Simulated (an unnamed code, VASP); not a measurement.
## Ga36N35O in two plane-wave programs

One calculation is typed for both programs; each brings its own data sets and cutoff. How far apart do they land? The structure shown is the end of the VASP relaxation below.

Program: the unnamed code. Level of theory: plane waves, with VASP 6.6.1 beside it; single point at PBEsol. Results are calculated unless marked as measured.

### 1. Starting point

The cell holds 72 atoms: 36 Ga, 1 O and 35 N. Its edges and angles: a = 9.652 Å, b = 9.652 Å, c = 10.473 Å, α = 90.0°, β = 90.0°, γ = 120.0°. It derives from GaN. Nearest the centre at fractional (0.222, 0.111, 0.438): O37 at 0.01 Å, Ga25 at 2.03 Å, Ga23 at 2.03 Å, Ga19 at 2.03 Å, Ga1 at 2.05 Å, N61 at 3.21 Å, N55 at 3.21 Å, N62 at 3.21 Å.

As a file:

```xyz
72
Lattice="9.6519 0.0000 0.0000 -4.8260 8.3588 0.0000 0.0000 0.0000 10.4726" Properties=species:S:1:pos:R:3 pbc="T T T"
Ga    1.6068    0.9270    2.5363
Ga    1.6079    0.9279    7.8593
Ga    0.0021    3.7198    2.6099
Ga    0.0006    3.7190    7.8545
Ga   -1.6011    6.4990    2.6091
Ga   -1.6017    6.4983    7.8553
Ga    4.8287    0.9237    2.6094
Ga    4.8302    0.9254    7.8537
Ga    3.2151    3.7200    2.6095
Ga    3.2178    3.7198    7.8541
Ga    1.6095    6.5006    2.6128
Ga    1.6105    6.4993    7.8545
Ga    8.0372    0.9226    2.6091
Ga    8.0378    0.9252    7.8539
Ga    6.4356    3.7144    2.6127
Ga    6.4345    3.7149    7.8506
Ga    4.8208    6.4984    2.6095
Ga    4.8230    6.4988    7.8535
Ga   -0.0499    1.8857    5.2521
Ga   -0.0064    1.8593   10.4601
Ga   -1.6078    4.6446    5.2332
Ga   -1.6096    4.6413   10.4679
Ga   -3.2165    7.3730    5.2520
Ga   -3.2167    7.4224   10.4598
Ga    3.2664    1.8852    5.2523
Ga    3.2219    1.8594   10.4595
Ga    1.6095    4.6489    5.2429
Ga    1.6094    4.6435   10.4662
Ga    0.0071    7.4278    5.2421
Ga    0.0033    7.4285   10.4661
Ga    6.4346    1.8607    5.2319
Ga    6.4334    1.8590   10.4676
Ga    4.8277    4.6436    5.2311
Ga    4.8290    4.6410   10.4684
Ga    3.2135    7.4274    5.2429
Ga    3.2176    7.4281   10.4647
O     1.6085    0.9284    4.5795
N     1.6075    0.9275    9.8295
N     0.0077    3.7141    4.5842
N     0.0000    3.7145    9.8239
N    -1.6043    6.5084    4.5836
N    -1.6066    6.4994    9.8249
N     4.8224    0.9234    4.5839
N     4.8266    0.9278    9.8232
N     3.2110    3.7137    4.5840
N     3.2189    3.7150    9.8237
N     1.6101    6.5010    4.5877
N     1.6099    6.4995    9.8236
N     8.0468    0.9233    4.5840
N     8.0406    0.9279    9.8231
N     6.4364    3.7166    4.5866
N     6.4353    3.7141    9.8218
N     4.8240    6.5082    4.5838
N     4.8266    6.4984    9.8233
N    -0.0045    1.8579    1.9751
N     0.0040    1.8538    7.2047
N    -1.6082    4.6428    1.9707
N    -1.6075    4.6433    7.2030
N    -3.2166    7.4251    1.9750
N    -3.2153    7.4350    7.2047
N     3.2186    1.8582    1.9747
N     3.2119    1.8542    7.2047
N     1.6086    4.6444    1.9680
N     1.6091    4.6429    7.2092
N     0.0023    7.4290    1.9680
N     0.0028    7.4287    7.2090
N     6.4333    1.8571    1.9706
N     6.4343    1.8568    7.2014
N     4.8265    4.6423    1.9711
N     4.8266    4.6436    7.2011
N     3.2172    7.4279    1.9670
N     3.2177    7.4287    7.2093
```

### 2. VASP: relaxation, PBEsol

This run makes the geometry at which the two programs are then compared.

Lines of VASP's logs that name or quote its potential files are left out.

File INCAR:

```
SYSTEM = Ga36N35O
PREC = Normal
ENCUT = 400
EDIFF = 1E-05
NELM = 120
ISMEAR = 0
SIGMA = 0.05
LREAL = Auto
ALGO = Fast
GGA = PS
ISPIN = 2
MAGMOM = 0.6 0 0 0 0 0 0 0 0 0 0 0 0 0 0 0 0 0 0 0 0 0 0.6 0 0.6 0 0 0 0 0 0 0 0 0 0 0 0.6 0 0 0 0 0 0 0 0 0 0 0 0 0 0 0 0 0 0 0 0 0 0 0 0 0 0 0 0 0 0 0 0 0 0 0
LORBIT = 11
LWAVE = True
LCHARG = .TRUE.
NCORE = 8
IBRION = 2
NSW = 50
ISIF = 2
EDIFFG = -0.03
POTIM = 0.4
MAXMIX = 40
ISYM = 0
```

File POSCAR:

```
Ga36N35O
1.0
    9.6519319482      0.0000000000      0.0000000000
   -4.8259659741      8.3588182626      0.0000000000
    0.0000000000      0.0000000000     10.4725957030
Ga O N
36 1 35
Direct
    0.2223759500      0.1106369800      0.2514216500
    0.2215870100      0.1091885800      0.7506229100
    0.2222222200      0.4444444400      0.2495870800
    0.2222222200      0.4444444400      0.7495870800
    0.2222222200      0.7777777800      0.2495870800
    0.2222222200      0.7777777800      0.7495870800
    0.5555555600      0.1111111100      0.2495870800
    0.5555555600      0.1111111100      0.7495870800
    0.5555555600      0.4444444400      0.2495870800
    0.5555555600      0.4444444400      0.7495870800
    0.5555555600      0.7777777800      0.2495870800
    0.5555555600      0.7777777800      0.7495870800
    0.8888888900      0.1111111100      0.2495870800
    0.8888888900      0.1111111100      0.7495870800
    0.8888888900      0.4444444400      0.2495870800
    0.8888888900      0.4444444400      0.7495870800
    0.8888888900      0.7777777800      0.2495870800
    0.8888888900      0.7777777800      0.7495870800
    0.1078157000      0.2236403200      0.5008184800
    0.1111111100      0.2222222200      0.9995870800
    0.1111111100      0.5555555600      0.4995870800
    0.1111111100      0.5555555600      0.9995870800
    0.1184022400      0.8936277000      0.5014013900
    0.1111111100      0.8888888900      0.9995870800
    0.4464561000      0.2200045400      0.5048064500
    0.4444444400      0.2222222200      0.9995870800
    0.4444444400      0.5555555600      0.4995870800
    0.4444444400      0.5555555600      0.9995870800
    0.4444444400      0.8888888900      0.4995870800
    0.4444444400      0.8888888900      0.9995870800
    0.7777777800      0.2222222200      0.4995870800
    0.7777777800      0.2222222200      0.9995870800
    0.7777777800      0.5555555600      0.4995870800
    0.7777777800      0.5555555600      0.9995870800
    0.7777777800      0.8888888900      0.4995870800
    0.7777777800      0.8888888900      0.9995870800
    0.2159217100      0.1124978000      0.4362467400
    0.2222222200      0.1111111100      0.9379129200
    0.2230189300      0.4417226400      0.4419834900
    0.2222222200      0.4444444400      0.9379129200
    0.2261849000      0.7808072000      0.4381294700
    0.2222222200      0.7777777800      0.9379129200
    0.5515972100      0.1120387000      0.4362842400
    0.5555555600      0.1111111100      0.9379129200
    0.5590435400      0.4491907800      0.4378730600
    0.5555555600      0.4444444400      0.9379129200
    0.5555555600      0.7777777800      0.4379129200
    0.5555555600      0.7777777800      0.9379129200
    0.8892376100      0.1098229600      0.4324654600
    0.8888888900      0.1111111100      0.9379129200
    0.8888888900      0.4444444400      0.4379129200
    0.8888888900      0.4444444400      0.9379129200
    0.8896331300      0.7773970800      0.4345162800
    0.8888888900      0.7777777800      0.9379129200
    0.1090399600      0.2213746600      0.1931164300
    0.1111117600      0.2225331000      0.6836530200
    0.1111111100      0.5555555600      0.1879129200
    0.1111111100      0.5555555600      0.6879129200
    0.1127439000      0.8883426600      0.1836907900
    0.1108366700      0.8819442700      0.6872255900
    0.4419373300      0.2184793700      0.1896692800
    0.4430378200      0.2206542900      0.6894020700
    0.4444444400      0.5555555600      0.1879129200
    0.4444444400      0.5555555600      0.6879129200
    0.4444444400      0.8888888900      0.1879129200
    0.4444444400      0.8888888900      0.6879129200
    0.7777777800      0.2222222200      0.1879129200
    0.7777777800      0.2222222200      0.6879129200
    0.7777777800      0.5555555600      0.1879129200
    0.7777777800      0.5555555600      0.6879129200
    0.7777777800      0.8888888900      0.1879129200
    0.7777777800      0.8888888900      0.6879129200
```

File KPOINTS:

```
Automatic mesh
0
Gamma
2 2 1
0 0 0
```

Potentials, in the order of the species: Ga, O and N (PBE family, release 64).

Started as:

```bash
mpirun -np 8 vasp_std
```

Numbers of over 12 decimals in the logs are rounded to 6 here.

The program printed:

```text
[banner, memory and clock lines left out]
running    8 mpi-ranks, on    1 nodes
[...]
|                                                                             |
|           W    W    AA    RRRRR   N    N  II  N    N   GGGG   !!!           |
|           W    W   A  A   R    R  NN   N  II  NN   N  G    G  !!!           |
|           W    W  A    A  R    R  N N  N  II  N N  N  G       !!!           |
|           W WW W  AAAAAA  RRRRR   N  N N  II  N  N N  G  GGG   !            |
|           WW  WW  A    A  R   R   N   NN  II  N   NN  G    G                |
|           W    W  A    A  R    R  N    N  II  N    N   GGGG   !!!           |
|                                                                             |
|     For optimal performance we recommend to set                             |
|       NCORE = 2 up to number-of-cores-per-socket                            |
|     NCORE specifies how many cores store one orbital (NPAR=cpu/NCORE).      |
|     This setting can greatly improve the performance of VASP for DFT.       |
[...]
RMM:  21    -0.467820729975E+03   -0.86264E-05   -0.26789E-05  1874   0.927E-03
   1 F= -.46782073E+03 E0= -.46781130E+03  d E =-.467821E+03  mag=     0.0577
[... from here on, the cycles between the ionic steps are left out ...]
   7 F= -.46833570E+03 E0= -.46832606E+03  d E =-.108981E-01  mag=    -0.0019
   8 F= -.46833951E+03 E0= -.46832987E+03  d E =-.381716E-02  mag=    -0.0004
   9 F= -.46833980E+03 E0= -.46833016E+03  d E =-.410434E-02  mag=     0.0000
  10 F= -.46834170E+03 E0= -.46833206E+03  d E =-.189866E-02  mag=    -0.0019
  11 F= -.46834184E+03 E0= -.46833220E+03  d E =-.203923E-02  mag=    -0.0024
  12 F= -.46834290E+03 E0= -.46833326E+03  d E =-.106076E-02  mag=    -0.0028
  13 F= -.46834293E+03 E0= -.46833329E+03  d E =-.108833E-02  mag=    -0.0018
  14 F= -.46834346E+03 E0= -.46833382E+03  d E =-.536273E-03  mag=     0.0088
  15 F= -.46834346E+03 E0= -.46833382E+03  d E =-.530687E-03  mag=     0.0048
  16 F= -.46834364E+03 E0= -.46833400E+03  d E =-.184271E-03  mag=    -0.0005
  17 F= -.46834366E+03 E0= -.46833402E+03  d E =-.199178E-03  mag=     0.0009
  18 F= -.46834376E+03 E0= -.46833412E+03  d E =-.998199E-04  mag=     0.0006
  19 F= -.46834379E+03 E0= -.46833415E+03  d E =-.129713E-03  mag=     0.0000
[...]
reached required accuracy - stopping structural energy minimisation
 writing wavefunctions
```

From OUTCAR (step 2):

```text
  FREE ENERGIE OF THE ION-ELECTRON SYSTEM (eV)
  ---------------------------------------------------
  free  energy   TOTEN  =      -468.3437879805 eV

  energy  without entropy=     -468.3245053545  energy(sigma->0) =     -468.33414667

 reached required accuracy - stopping structural energy minimisation

 magnetization (x)
# of ion       s       p       d       tot
------------------------------------------
    1        0.000   0.000   0.000   0.000
    2       -0.000  -0.000   0.000  -0.000
    3       -0.000  -0.000   0.000  -0.000
    4        0.000   0.000   0.000   0.000
    5       -0.000  -0.000  -0.000  -0.000
    6        0.000  -0.000  -0.000   0.000
    7       -0.000  -0.000  -0.000  -0.000
    8        0.000  -0.000  -0.000  -0.000
    9       -0.000  -0.000  -0.000  -0.000
   10        0.000  -0.000   0.000  -0.000
   11       -0.000  -0.000   0.000  -0.000
   12       -0.000  -0.000  -0.000  -0.000
   13       -0.000  -0.000   0.000  -0.000
[...]
--------------------------------------------------
tot          0.000   0.000   0.000   0.000
```

The PAW data sets were made with PBE, which is usual practice but a small mismatch for other functionals. The data set Ga keeps the semicore shell frozen, which is cheaper and a little less accurate.

(Part 1 of 2 ends here.)

[Lines on the potential files, build, host, timing and source positions are cut from VASP's logs without a mark.]

[Logs are printed without paths, hosts, clocks, repeated set-up lines and the standing remarks that a program may print on its own settings, such as how far it seeks lower states.]

[Hosts, paths, dates, database ids (printed as entryN), source tags and the programs' standing remarks are cut or masked in the printed files.]
